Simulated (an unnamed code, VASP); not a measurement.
# HfS2: VASP beside the unnamed code, part 2 of 2

One calculation is typed for both programs; each brings its own data sets. How far apart do they land? Of the first pair: The structure shown is the start of the unnamed-code relaxation below; VASP solves that cell, so the two are compared at the walk's first step.

VASP 6.6.1 and the unnamed code.

So far: Set-up; the unnamed code: relaxation, RPBE; VASP: single point, RPBE, start cell, pair 1.

## (3) VASP: single point, RPBE, start cell, pair 1 (continued)

Level of this step: RPBE; plane waves and PAW (Hf_pv, S) (VASP).

Numbers of over 12 decimals in the logs are rounded to 6 here.

OUTCAR, selected parts (step 3):

```text
ion  position               nearest neighbor table
   1  0.000  0.000  0.318-   2 2.51   3 2.51   3 2.51   2 2.51   2 2.51   3 2.52
   2  0.333  0.333  0.367-   1 2.51   1 2.51   1 2.51
   3  0.666  0.666  0.268-   1 2.51   1 2.51   1 2.52

  LATTYP: Found a base centered orthorhombic cell.
 ALAT       =     3.5493195280
 B/A-ratio  =     1.7321389632
 C/A-ratio  =     8.3438010487

 Subroutine GETGRP returns: Found  2 space group operations
 (whereof  2 operations were pure point group operations)

The static configuration has the point symmetry C_1h.

 Found     16 irreducible k-points:

   k-points           NKPTS =     16   k-points in BZ     NKDIM =     16   number of bands    NBANDS=     17

   dimension x,y,z NGX =    24 NGY =   24 NGZ =  196
   dimension x,y,z NGXF=    48 NGYF=   48 NGZF=  392

   ENCUT  =  400.0 eV  29.40 Ry    5.42 a.u.   5.79  5.79 48.29*2*pi/ulx,y,z

   NELECT =      22.0000    total number of electrons

 k-points in reciprocal lattice and weights: Automatic mesh
   0.00000000  0.00000000  0.00000000       0.020
   0.14285714  0.00000000  0.00000000       0.082
   0.28571429  0.00000000  0.00000000       0.082
   0.42857143  0.00000000  0.00000000       0.082
   0.14285714  0.14285714  0.00000000       0.041
   0.28571429  0.14285714  0.00000000       0.082
   0.42857143  0.14285714  0.00000000       0.082
  -0.42857143  0.14285714  0.00000000       0.082
  -0.28571429  0.14285714  0.00000000       0.082
[...]
0.42857143  0.42857143  0.00000000       0.041
  -0.42857143  0.42857143  0.00000000       0.041

 dipolmoment           0.000000      0.000000     -0.000689 electrons x Angstroem

 average (electrostatic) potential at core
       1 -46.6399       2 -94.7414       3 -94.7320

 E-fermi :  -3.6335

 k-point     1 :       0.0000    0.0000    0.0000
  band No.  band energies     occupation
    ...
      7      -6.8806      2.00000
      8      -6.8806      2.00000
      9      -5.2791      2.00000
     10      -4.1897      1.99997
     11      -4.1896      1.99997
     12      -2.0834      0.00000
     13      -2.0832      0.00000
     14      -1.4270      0.00000
     15       1.1270      0.00000
     16       1.4928      0.00000
    ...

 k-point     2 :       0.1429    0.0000    0.0000
  band No.  band energies     occupation
    ...
      7      -7.3590      2.00000
      8      -6.7648      2.00000
      9      -5.4740      2.00000
     10      -4.8785      2.00000
     11      -4.6918      2.00000
     12      -2.1863      0.00000
     13      -1.4220      0.00000
     14      -1.0034      0.00000
     15       0.8558      0.00000
     16       1.5499      0.00000
    ...

 k-point     3 :       0.2857    0.0000    0.0000
  band No.  band energies     occupation
    ...
      7      -7.5791      2.00000
      8      -6.9742      2.00000
      9      -6.6301      2.00000
     10      -5.2019      2.00000
     11      -5.0095      2.00000
     12      -2.7133      0.00000
     13      -0.5066      0.00000
     14      -0.3033      0.00000
     15       1.2402      0.00000
     16       1.7703      0.00000
    ...

  Total        3.6126098      3.6160241      1.8149221     -0.0029565     -0.0030008     -0.0051976
  in kB       17.9134676     17.9303978      8.9994629     -0.0146601     -0.0148796     -0.0257730
  external PRESSURE =      14.9477761 kB  Pullay stress =       0.0000000 kB

  energy-cutoff  :      400.00
  volume of cell :      323.11
      direct lattice vectors                 reciprocal lattice vectors
     3.549455000  0.000000000  0.000000000     0.281733393 -0.162675408  0.000000000
     1.774863000  3.073840000  0.000000000     0.000000000  0.325325977  0.000000000
     0.000000000  0.000000000 29.614816000     0.000000000  0.000000000  0.033766882

 POSITION                                       TOTAL-FORCE (eV/Angst)
 -----------------------------------------------------------------------------------
      0.00000      0.00000      9.40419        -0.014869     -0.008584     -0.033259
      1.77185      1.02293     10.85623         0.005657      0.003266      0.651386
      3.54621      2.04730      7.94883         0.009212      0.005318     -0.618127
 -----------------------------------------------------------------------------------
    total drift:                               -0.000297      0.000054     -0.000110

  FREE ENERGIE OF THE ION-ELECTRON SYSTEM (eV)
  ---------------------------------------------------
  free  energy   TOTEN  =       -21.8669304558 eV

  energy  without entropy=      -21.8669289283  energy(sigma->0) =      -21.86692969

 vacuum level on the upper side and lower side of the slab         1.947         1.959

 total charge
# of ion       s       p       d       tot
------------------------------------------
    1        0.320   6.564   1.482   8.367
    2        1.346   2.460   0.000   3.806
    3        1.346   2.459   0.000   3.804
--------------------------------------------------
tot          3.011  11.483   1.482  15.977

[... 3 further parts left out ...]
```

Harder data sets than Hf_pv exist (the GW ones), and pressures, volumes and forces can shift noticeably with them.

## (4) Side by side

Known differences besides the potentials themselves: the unnamed code cuts the interaction across the vacuum, VASP repeats the sheet with a dipole correction (LDIPOL); the data sets hold 38 valence electrons in the unnamed code (on its default PAW (the set named soft_2) files) and 22 in VASP; the cutoff is 420 eV in the unnamed code and 400 eV in VASP; the unnamed code makes its cores anew for this functional, VASP keeps those of its PBE data sets. Total energies have different zeros and are not compared.

Forces (eV/Å; atoms numbered as in POSCAR):

```csv
atom,"unnamed code x, y, z","VASP x, y, z"
Hf1,"-0.015, -0.009, -0.033","-0.015, -0.009, -0.033"
S2,"0.006, 0.003, 0.720","0.006, 0.003, 0.651"
S3,"0.009, 0.005, -0.687","0.009, 0.005, -0.618"
```

The forces differ by 32 meV/Å r.m.s., which is 10.8 % of the r.m.s. force of 0.300 eV/Å (both taken over all components). Where the cell holds vacuum, a pressure given here is an average over it and none of the material.

## (5) the unnamed code: relaxation, RPBE

This run makes the geometry at which the two programs are then compared.

The structure compared here is the end of the unnamed-code relaxation.

This is the run of step 2 again, met here at its other cell.

## (6) VASP: single point, RPBE, relaxed cell, pair 2

The same cell, functional, mesh and smearing now go to VASP, with its own data sets.

The input, INCAR:

```
SYSTEM = HfS2
PREC = Accurate
ENCUT = 400
EDIFF = 1E-06
NELM = 120
ISMEAR = -1
SIGMA = 0.05
LREAL = .FALSE.
ALGO = Normal
GGA = RP
NBANDS = 17
LASPH = .TRUE.
LORBIT = 11
LWAVE = .FALSE.
LCHARG = .FALSE.
ISIF = 2
LDIPOL = .TRUE.
IDIPOL = 3
DIPOL = 0.5 0.5 0.318
LVHAR = .TRUE.
GGA_COMPAT = .FALSE.
EFERMI = MIDGAP
NELMDL = -8
```

The input, POSCAR:

```
HfS2
1.0
    3.6899007314     -0.0000802804      0.0000000000
    1.8450216313      3.1955066255      0.0000000000
    0.0000000000      0.0000000000     29.6148159666
Hf S
1 2
Direct
    0.9997002673      0.9997002673      0.3175128755
    0.3328951139      0.3328951139      0.3663223028
    0.6662300188      0.6662300188      0.2687031439
```

The input, KPOINTS:

```
Automatic mesh
0
Gamma
7 7 1
0 0 0
```

PAW data sets: Hf_pv and S (PBE family, release 64).

Command:

```bash
$ mpirun -np 1 vasp_std
```

The program printed:

```text
[banner, memory and clock lines left out]
running    1 mpi-ranks, on    1 nodes
[...]
[... a notice as in an earlier step ...]

 LDA part: xc-table for (Slater+PW92), standard interpolation
 POSCAR, INCAR and KPOINTS ok, starting setup
[...]
entering main loop
       N       E                     dE             d eps       ncg     rms          rms(c)
DAV:   1     0.106601797997E+03    0.10660E+03   -0.81476E+03   672   0.739E+02
DAV:   2    -0.978333982060E+01   -0.11639E+03   -0.11404E+03   728   0.161E+02
DAV:   3    -0.237215907052E+02   -0.13938E+02   -0.13897E+02   769   0.563E+01
DAV:   4    -0.239487694823E+02   -0.22718E+00   -0.22671E+00   800   0.895E+00
[...]
DAV:  25    -0.219902774724E+02   -0.10088E-05   -0.10144E-08   615   0.319E-04    0.649E-04
DAV:  26    -0.219902787046E+02   -0.12322E-05   -0.17019E-08   525   0.325E-04    0.133E-04
DAV:  27    -0.219902792390E+02   -0.53440E-06   -0.10686E-08   605   0.244E-04
   1 F= -.21990279E+02 E0= -.21990279E+02  d E =-.775341E-07
```

Hardware: 1 MPI rank of Intel Xeon Platinum 8375C at 2.90GHz (Ice Lake), shared host.

OUTCAR, selected parts (step 6):

```text
  Total       -0.2848507     -0.2848644     -0.1892640      0.0000119      0.0000513      0.0000889
  in kB       -1.3069498     -1.3070131     -0.8683798      0.0000548      0.0002353      0.0004078
  external PRESSURE =      -1.1607809 kB  Pullay stress =       0.0000000 kB

 POSITION                                       TOTAL-FORCE (eV/Angst)
 -----------------------------------------------------------------------------------
      5.53326      3.19447      9.40309        -0.002299     -0.001328     -0.000118
      1.84255      1.06374     10.84857         0.001184      0.000684     -0.056183
      3.68753      2.12889      7.95759         0.001115      0.000644      0.056301
 -----------------------------------------------------------------------------------
    total drift:                               -0.000029     -0.000016     -0.000131

  FREE ENERGIE OF THE ION-ELECTRON SYSTEM (eV)
  ---------------------------------------------------
  free  energy   TOTEN  =       -21.9902792390 eV

  energy  without entropy=      -21.9902791614  energy(sigma->0) =      -21.99027920

[... 1 part as in an earlier step ...]

[... 2 further parts left out ...]
[key lines of the parts left out:]
E-fermi :  -3.8535
```

## (7) Comparison

What differs besides the data sets and the points named for the pairs above, as far as they apply: the data sets hold 38 valence electrons in the unnamed code (on its default PAW (the set named soft_2) files) and 22 in VASP. Total energies have different zeros and are not compared.

Both answers:

```csv
quantity,unnamed code,VASP,difference
gap on the k mesh (eV),1.483,1.489,-0.006
```

Forces (eV/Å; atoms numbered as in POSCAR):

```csv
atom,"unnamed code x, y, z","VASP x, y, z"
Hf1,"-0.002, -0.001, 0.000","-0.002, -0.001, 0.000"
S2,"0.001, 0.001, 0.011","0.001, 0.001, -0.056"
S3,"0.001, 0.001, -0.011","0.001, 0.001, 0.056"
```

The forces differ by 32 meV/Å r.m.s., where the r.m.s. force is 0.005 eV/Å in the unnamed code and 0.027 eV/Å in VASP: the atoms lie near their places of rest in the unnamed code, so a percentage would say little (all taken over all components). A gap on the mesh is an upper bound, since the band edges may lie between its points; neither run holds spin-orbit coupling, which can move the band edges of a compound of Hf. Where the cell holds vacuum, a pressure given here is an average over it and none of the material.

## (8) What came out

```yaml
r_m_s_force_difference_single_point_rpbe_start_cell_pair_1: 11 % of the r.m.s. force
r_m_s_force_difference_single_point_rpbe_relaxed_cell_pair_2: 32 meV/Å
```

In words: The r.m.s. force difference is 11 % of the r.m.s. force (single point, RPBE, start cell, pair 1), beyond the 3 % picked in this series as the mark of a large difference. The data sets hold unlike numbers of valence electrons (38 in the unnamed code and 22 in VASP), so part of the differences may come from the potentials. What causes the difference of the single point, RPBE, start cell, pair 1 pair stays open here. What causes the difference of the single point, RPBE, relaxed cell, pair 2 pair stays open here. Such differences can come from data sets, numerical settings and the points named under the comparisons, not from the functional's error against experiment.

[Lines on the potential files, build, host, timing and source positions are cut from VASP's logs without a mark.]

[Logs are printed without paths, hosts, clocks, repeated set-up lines and the standing remarks that a program may print on its own settings, such as how far it seeks lower states.]

[Hosts, paths, dates, database ids (printed as entryN), source tags and the programs' standing remarks are cut or masked in the printed files.]

[VASP runs that did not converge can be left out without a line of their own.]
